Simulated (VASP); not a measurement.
# Ta2PbSe4 in VASP: reference runs

Aim: a first look at Ta2PbSe4 with PBE, on the cell as given.

All numbers are computed with VASP 6.6.1; they aren't measurements. Logs are shortened: lines on timing, memory, paths and dates and some standing lists are left out, and cuts for length are marked.

## 1. The cell of the first run

The cell holds a slab with vacuum, 7 atoms: a = 3.440 Å, b = 3.440 Å, c = 27.903 Å, α = 90.00°, β = 90.00°, γ = 120.00°.

## 2. Single point, PBE (the (0 0 1) slab of TaPbSe2, cut from the database cell, not relaxed)

File INCAR:

```
SYSTEM = Ta2PbSe4
ALGO = Normal
DIPOL = 0.5 0.5 0.500
EDIFF = 1E-7
ENCUT = 520
GGA = PE
IDIPOL = 3
ISIF = 2
ISMEAR = -1
LASPH = .TRUE.
LCHARG = .FALSE.
LDIPOL = .TRUE.
LREAL = .FALSE.
LWAVE = .FALSE.
NBANDS = 39
NELM = 60
PREC = Accurate
SIGMA = 0.05
```

File KPOINTS:

```
k-points
0
G
  9 9 1
  0 0 0
```

File POSCAR:

```
Ta2PbSe4
1.0
    3.4400011306      0.0000000000      0.0000000000
   -1.7200005653      2.9791283681      0.0000000000
    0.0000000000      0.0000000000     27.9030000000
Se Ta Pb
4 2 1
Direct
    0.6666666667      0.3333333334      0.2687883023
    0.6666666667      0.3333333334      0.3961222808
    0.6666666667      0.3333333334      0.6038777192
    0.6666666667      0.3333333334      0.7312116977
    0.0000000000      0.0000000000      0.3324552915
    0.0000000000      0.0000000000      0.6675447085
    0.6666666667      0.3333333334      0.5000000000
```

Potentials or basis: VASP PAW PBE potentials, release 64 (Se, Ta_pv, Pb_d).

Run with:

```
$ cat potpaw_PBE.64/Se/POTCAR potpaw_PBE.64/Ta_pv/POTCAR potpaw_PBE.64/Pb_d/POTCAR > POTCAR
$ mpirun -np 1 vasp_std > vasp.out
```

OUTCAR:

```text
SYSTEM = Ta2PbSe4
   EDIFF = 1E-7
   ENCUT = 520
   GGA = PE
   ISIF = 2
   ISMEAR = -1
   LASPH = .TRUE.
   LREAL = .FALSE.
   NELM = 60
   PREC = Accurate

 ion  position               nearest neighbor table
   1  0.667  0.333  0.269-   5 2.66   5 2.66   5 2.66
   2  0.667  0.333  0.396-   5 2.66   5 2.66   5 2.66   7 2.90
   3  0.667  0.333  0.604-   6 2.66   6 2.66   6 2.66   7 2.90
   4  0.667  0.333  0.731-   6 2.66   6 2.66   6 2.66
   5  0.000  0.000  0.332-   1 2.66   1 2.66   1 2.66   2 2.66   2 2.66   2 2.66
   6  0.000  0.000  0.668-   4 2.66   4 2.66   4 2.66   3 2.66   3 2.66   3 2.66
   7  0.667  0.333  0.500-   2 2.90   3 2.90

  LATTYP: Found a hexagonal cell.
 ALAT       =     3.4400011306
 C/A-ratio  =     8.1113345434

  Lattice vectors:

 A1 = (   3.4400011306,   0.0000000000,   0.0000000000)
 A2 = (  -1.7200005653,   2.9791283681,   0.0000000000)
 A3 = (   0.0000000000,   0.0000000000,  27.9030000000)

Analysis of symmetry for initial positions (statically):
=====================================================================
 Subroutine PRICEL returns:
 Original cell was already a primitive cell.

 Routine SETGRP: Setting up the symmetry group for a
 hexagonal supercell.

 Subroutine GETGRP returns: Found 12 space group operations
 (whereof 12 operations were pure point group operations)
 out of a pool of 24 trial point group operations.

The static configuration has the point symmetry D_3h.

Analysis of symmetry for dynamics (positions and initial velocities):
=====================================================================
 Subroutine PRICEL returns:
 Original cell was already a primitive cell.

 Routine SETGRP: Setting up the symmetry group for a
 hexagonal supercell.

 Subroutine GETGRP returns: Found 12 space group operations
 (whereof 12 operations were pure point group operations)
 out of a pool of 24 trial point group operations.

The dynamic configuration has the point symmetry D_3h.

 Subroutine INISYM returns: Found 12 space group operations
 (whereof 12 operations are pure point group operations),
 and found     1 'primitive' translations

----------------------------------------------------------------------------------------

                                     Primitive cell

  volume of cell :     285.9557

  direct lattice vectors                    reciprocal lattice vectors
     3.440001131  0.000000000  0.000000000     0.290697579  0.167834325  0.000000000
    -1.720000565  2.979128368  0.000000000     0.000000000  0.335668651  0.000000000
     0.000000000  0.000000000 27.903000000     0.000000000  0.000000000  0.035838440

  length of vectors
     3.440001131  3.440001131 27.903000000     0.335668651  0.335668651  0.035838440

  position of ions in fractional coordinates (direct lattice)
     0.666666667  0.333333333  0.268788302
     0.666666667  0.333333333  0.396122281
     0.666666667  0.333333333  0.603877719
     0.666666667  0.333333333  0.731211698
     0.000000000  0.000000000  0.332455291
     0.000000000  0.000000000  0.667544709
     0.666666667  0.333333333  0.500000000

  ion indices of the primitive-cell ions
   primitive index   ion index
                 1           1
                 2           2
                 3           3
                 4           4
                 5           5
                 6           6
                 7           7

----------------------------------------------------------------------------------------

 KPOINTS: k-points

Automatic generation of k-mesh.
 Grid dimensions read from file:
 generate k-points for:    9    9    1

 Generating k-lattice:

  Cartesian coordinates                     Fractional coordinates (reciprocal lattice)
     0.032299731  0.018648258  0.000000000     0.111111111  0.000000000  0.000000000
     0.000000000  0.037296517  0.000000000     0.000000000  0.111111111  0.000000000
     0.000000000  0.000000000  0.035838440     0.000000000  0.000000000  1.000000000

  Length of vectors
     0.037296517  0.037296517  0.035838440

  Shift w.r.t. Gamma in fractional coordinates (k-lattice)
     0.000000000  0.000000000  0.000000000

 Subroutine IBZKPT returns following result:
 ===========================================

 Found     12 irreducible k-points:

 Following reciprocal coordinates:
            Coordinates               Weight
  0.000000  0.000000  0.000000      1.000000
  0.111111  0.000000  0.000000      6.000000
  0.222222  0.000000  0.000000      6.000000
  0.333333  0.000000  0.000000      6.000000
  0.444444  0.000000  0.000000      6.000000
  0.111111  0.111111  0.000000      6.000000
  0.222222  0.111111  0.000000     12.000000
  0.333333  0.111111  0.000000     12.000000
  0.444444  0.111111  0.000000      6.000000
  0.222222  0.222222  0.000000      6.000000
  0.333333  0.222222  0.000000     12.000000
  0.333333  0.333333  0.000000      2.000000
   k-points           NKPTS =     12   k-points in BZ     NKDIM =     12   number of bands    NBANDS=     39
   number of dos      NEDOS =    301   number of ions     NIONS =      7
   total plane-waves  NPLWV = 164640
   dimension x,y,z NGX =    28 NGY =   28 NGZ =  210
   dimension x,y,z NGXF=    56 NGYF=   56 NGZF=  420
   ions per type =               4   2   1
   NGX,Y,Z   is equivalent  to a cutoff of  13.53, 13.53, 12.51 a.u.
   NGXF,Y,Z  is equivalent  to a cutoff of  27.06, 27.06, 25.02 a.u.
 SYSTEM =  Ta2PbSe4
   PREC   = accura    normal or accurate (medium, high low for compatibility)
   ISTART =      0    job   : 0-new  1-cont  2-samecut
   ICHARG =      2    charge: 1-file 2-atom 10-const
   ISPIN  =      1    spin polarized calculation?
   LNONCOLLINEAR =      F non collinear calculations
   LSORBIT =      F    spin-orbit coupling
   LASPH  =      T    aspherical Exc in radial PAW
   ENCUT  =  520.0 eV  38.22 Ry    6.18 a.u.   6.40  6.40 51.88*2*pi/ulx,y,z
   NELM   =     60;   NELMIN=  2; NELMDL= -5     # of ELM steps
   EDIFF  = 0.1E-06   stopping-criterion for ELM
   LREAL  =      F    real-space projection
   EDIFFG = 0.1E-05   stopping-criterion for IOM
   NSW    =      0    number of steps for IOM
   IBRION =     -1    ionic relax: 0-MD 1-quasi-New 2-CG
   NFREE  =      0    steps in history (QN), initial steepest desc. (CG)
   ISIF   =      2    stress and relaxation
   ISYM   =      2    0-nonsym 1-usesym 2-fastsym
   POTIM  = 0.5000    time-step for ionic-motion
   TEBEG  =    0.0;   TEEND  =   0.0 temperature during run
   PSTRESS=    0.0 pullay stress
   NELECT =      60.0000    total number of electrons
   NUPDOWN=      -1.0000    fix difference up-down
   EMIN   =  10.00;   EMAX   =-10.00  energy-range for DOS
   EFERMI =   0.00;   METHOD = LEGACY
   ISMEAR =    -1;   SIGMA  =   0.05  broadening in eV -4-tet -1-fermi 0-gaus
   EFERMI_NEDOS =   21; number of points for ismear=-14 and -15
   IALGO  =     38    algorithm
   IMIX   =      4    mixing-type and parameters
     AMIX     =   0.40;   BMIX     =  1.00
     AMIX_MAG =   1.60;   BMIX_MAG =  1.00
  volume/ion in A,a.u.               =      40.85       275.67
  Fermi-wavevector in a.u.,A,eV,Ry     =   0.972805  1.838334 12.875861  0.946349
  Thomas-Fermi vector in A             =   2.103133
   LORBIT       =      0    0 simple, 1 ext, 2 COOP (PROOUT), +10 PAW based schemes
   GGA     = PE    functional components
   LHFCALC =     F    Hartree Fock is set to
   AEXX    =    0.0000 exact exchange contribution
   IVDW    =     0    specifies the selected vdW correction
   LEPSILON=     F    determine dielectric tensor
   LRPA    =     F    only Hartree local field effects (RPA)
 non-spin polarized calculation
  energy-cutoff  :      520.00
  volume of cell :      285.96
 maximum number of plane-waves:      7747
 NGX is ok and might be reduce to    28
   NGX = 13   NGY = 13   NGZ =103

 dipolmoment           0.000000      0.000000      0.000000 electrons x Angstroem

 number of electron      60.0000009 magnetization

 dipolmoment           0.000000      0.000000     -0.000000 electrons x Angstroem

 Free energy of the ion-electron system (eV)
  ---------------------------------------------------
  ext. energy  EPLUGINS =         0.00000000
  ---------------------------------------------------
  free energy    TOTEN  =       -45.94828972 eV

  energy without entropy =      -45.91359783  energy(sigma->0) =      -45.93094378

 E-fermi :   0.4267     XC(G=0):  -6.2489

 val. band max:        0.4136632135   @ k =   0.4444   0.1111   0.0000
 cond. band min:       0.4771479265   @ k =   0.1111   0.1111   0.0000
 fundamental gap:      0.0634847130
 Fermi energy:         0.4267121602

 k-point     1 :       0.0000    0.0000    0.0000
  band No.  band energies     occupation
      1     -34.2510      2.00000
      2     -34.2510      2.00000
      3     -34.1960      2.00000
      4     -34.1960      2.00000
      5     -34.1960      2.00000
      6     -34.1960      2.00000
[... 31 lines left out ...]
     38       3.5500      0.00000
     39       3.5500      0.00000

 k-point     2 :       0.1111    0.0000    0.0000
  band No.  band energies     occupation
      1     -34.2466      2.00000
      2     -34.2466      2.00000
      3     -34.2195      2.00000
      4     -34.2195      2.00000
      5     -34.2015      2.00000
      6     -34.2015      2.00000
[... 31 lines left out ...]
     38       3.7488      0.00000
     39       3.7675      0.00000

 k-point     3 :       0.2222    0.0000    0.0000
  band No.  band energies     occupation
      1     -34.2784      2.00000
      2     -34.2784      2.00000
      3     -34.2354      2.00000
      4     -34.2354      2.00000
      5     -34.2155      2.00000
      6     -34.2155      2.00000
[... 31 lines left out ...]
     38       4.1575      0.00000
     39       4.2376      0.00000

 k-point     4 :       0.3333    0.0000    0.0000
  band No.  band energies     occupation
      1     -34.3446      2.00000
      2     -34.3446      2.00000
      3     -34.2313      2.00000
      4     -34.2313      2.00000
      5     -34.2226      2.00000
      6     -34.2226      2.00000
[... 31 lines left out ...]
     38       4.2548      0.00000
     39       4.5969      0.00000

 k-point     5 :       0.4444    0.0000    0.0000
  band No.  band energies     occupation
      1     -34.3873      2.00000
      2     -34.3873      2.00000
      3     -34.2416      2.00000
      4     -34.2416      2.00000
      5     -34.2143      2.00000
      6     -34.2143      2.00000
[... 31 lines left out ...]
     38       4.2416      0.00000
     39       4.5577      0.00000

 k-point     6 :       0.1111    0.1111    0.0000
  band No.  band energies     occupation
      1     -34.2586      2.00000
      2     -34.2586      2.00000
      3     -34.2388      2.00000
      4     -34.2388      2.00000
      5     -34.2133      2.00000
      6     -34.2133      2.00000
[... 31 lines left out ...]
     38       3.9408      0.00000
     39       4.1047      0.00000

 k-point     7 :       0.2222    0.1111    0.0000
  band No.  band energies     occupation
      1     -34.3163      2.00000
      2     -34.3163      2.00000
      3     -34.2330      2.00000
      4     -34.2330      2.00000
      5     -34.2268      2.00000
      6     -34.2268      2.00000
[... 31 lines left out ...]
     38       4.0094      0.00000
     39       4.2348      0.00000

 k-point     8 :       0.3333    0.1111    0.0000
  band No.  band energies     occupation
      1     -34.3662      2.00000
      2     -34.3662      2.00000
      3     -34.2505      2.00000
      4     -34.2505      2.00000
      5     -34.2162      2.00000
      6     -34.2162      2.00000
[... 31 lines left out ...]
     38       4.1589      0.00000
     39       4.2347      0.00000

 k-point     9 :       0.4444    0.1111    0.0000
  band No.  band energies     occupation
      1     -34.3858      2.00000
      2     -34.3858      2.00000
      3     -34.2575      2.00000
      4     -34.2575      2.00000
      5     -34.2121      2.00000
      6     -34.2121      2.00000
[... 31 lines left out ...]
     38       4.2172      0.00000
     39       4.5931      0.00000

 k-point    10 :       0.2222    0.2222    0.0000
  band No.  band energies     occupation
      1     -34.3484      2.00000
      2     -34.3484      2.00000
      3     -34.2638      2.00000
      4     -34.2638      2.00000
      5     -34.2170      2.00000
      6     -34.2170      2.00000
[... 31 lines left out ...]
     38       3.8327      0.00000
     39       4.1402      0.00000

 k-point    11 :       0.3333    0.2222    0.0000
  band No.  band energies     occupation
      1     -34.3637      2.00000
      2     -34.3637      2.00000
      3     -34.2893      2.00000
      4     -34.2893      2.00000
      5     -34.2106      2.00000
      6     -34.2106      2.00000
[... 31 lines left out ...]
     38       4.0577      0.00000
     39       4.4266      0.00000

 k-point    12 :       0.3333    0.3333    0.0000
  band No.  band energies     occupation
      1     -34.3428      2.00000
      2     -34.3428      2.00000
      3     -34.3245      2.00000
      4     -34.3245      2.00000
      5     -34.2084      2.00000
      6     -34.2084      2.00000
[... 31 lines left out ...]
     38       4.2857      0.00000
     39       4.9171      0.00000

------------------------ aborting loop because EDIFF is reached ----------------------------------------

 vacuum level on the upper side and lower side of the slab       (xc-potential included)        -0.065        -0.065

  FORCE on cell =-STRESS in cart. coord.  units (eV):
  Direction    XX          YY          ZZ          XY          YZ          ZX
  --------------------------------------------------------------------------------------
  -------------------------------------------------------------------------------------
  Total       -0.7850224     -0.7850224     -5.3019982      0.0000000     -0.0000000      0.0000000
  in kB       -4.3983921     -4.3983921    -29.7064982      0.0000000     -0.0000000      0.0000000
  external PRESSURE =     -12.8344275 kB  Pullay stress =       0.0000000 kB

 VOLUME and BASIS-vectors are now :
 -----------------------------------------------------------------------------
  energy-cutoff  :      520.00
  volume of cell :      285.96
      direct lattice vectors                 reciprocal lattice vectors
     3.440001131  0.000000000  0.000000000     0.290697579  0.167834325  0.000000000
    -1.720000565  2.979128368  0.000000000     0.000000000  0.335668651  0.000000000
     0.000000000  0.000000000 27.903000000     0.000000000  0.000000000  0.035838440

 POSITION                                       TOTAL-FORCE (eV/Angst)
 -----------------------------------------------------------------------------------
      1.72000      0.99304      7.50000         0.000000      0.000000      1.166151
      1.72000      0.99304     11.05300        -0.000000      0.000000     -1.650734
      1.72000      0.99304     16.85000         0.000000      0.000000      1.650734
      1.72000      0.99304     20.40300         0.000000      0.000000     -1.166151
      0.00000      0.00000      9.27650        -0.000000     -0.000000     -0.021474
      0.00000      0.00000     18.62650        -0.000000     -0.000000      0.021474
      1.72000      0.99304     13.95150        -0.000000     -0.000000     -0.000000
 -----------------------------------------------------------------------------------
    total drift:                               -0.000000     -0.000000      0.000000

  FREE ENERGIE OF THE ION-ELECTRON SYSTEM (eV)
  ---------------------------------------------------
  free  energy   TOTEN  =       -45.9482897248 eV

  energy  without entropy=      -45.9135978348  energy(sigma->0) =      -45.93094378

 vacuum level on the upper side and lower side of the slab         5.743         5.743
```

Run time: 2.4 min. Hardware: 1 thread of Intel Xeon 6975P-C (Granite Rapids), shared host; peak memory 0.49 GiB.

Results:

| Property | Result |
| --- | --- |
| Free energy | -45.9483 eV |
| Largest force | 1.651 eV/Å |
| Band gap on the k mesh | none (metal or under the smearing width) |

Forces in eV/Å, atoms in the order of the input:
```
Se   0.000  0.000  1.166
Se   0.000  0.000 -1.651
Se   0.000  0.000  1.651
Se   0.000  0.000 -1.166
Ta   0.000  0.000 -0.021
Ta   0.000  0.000  0.021
Pb   0.000  0.000  0.000
```
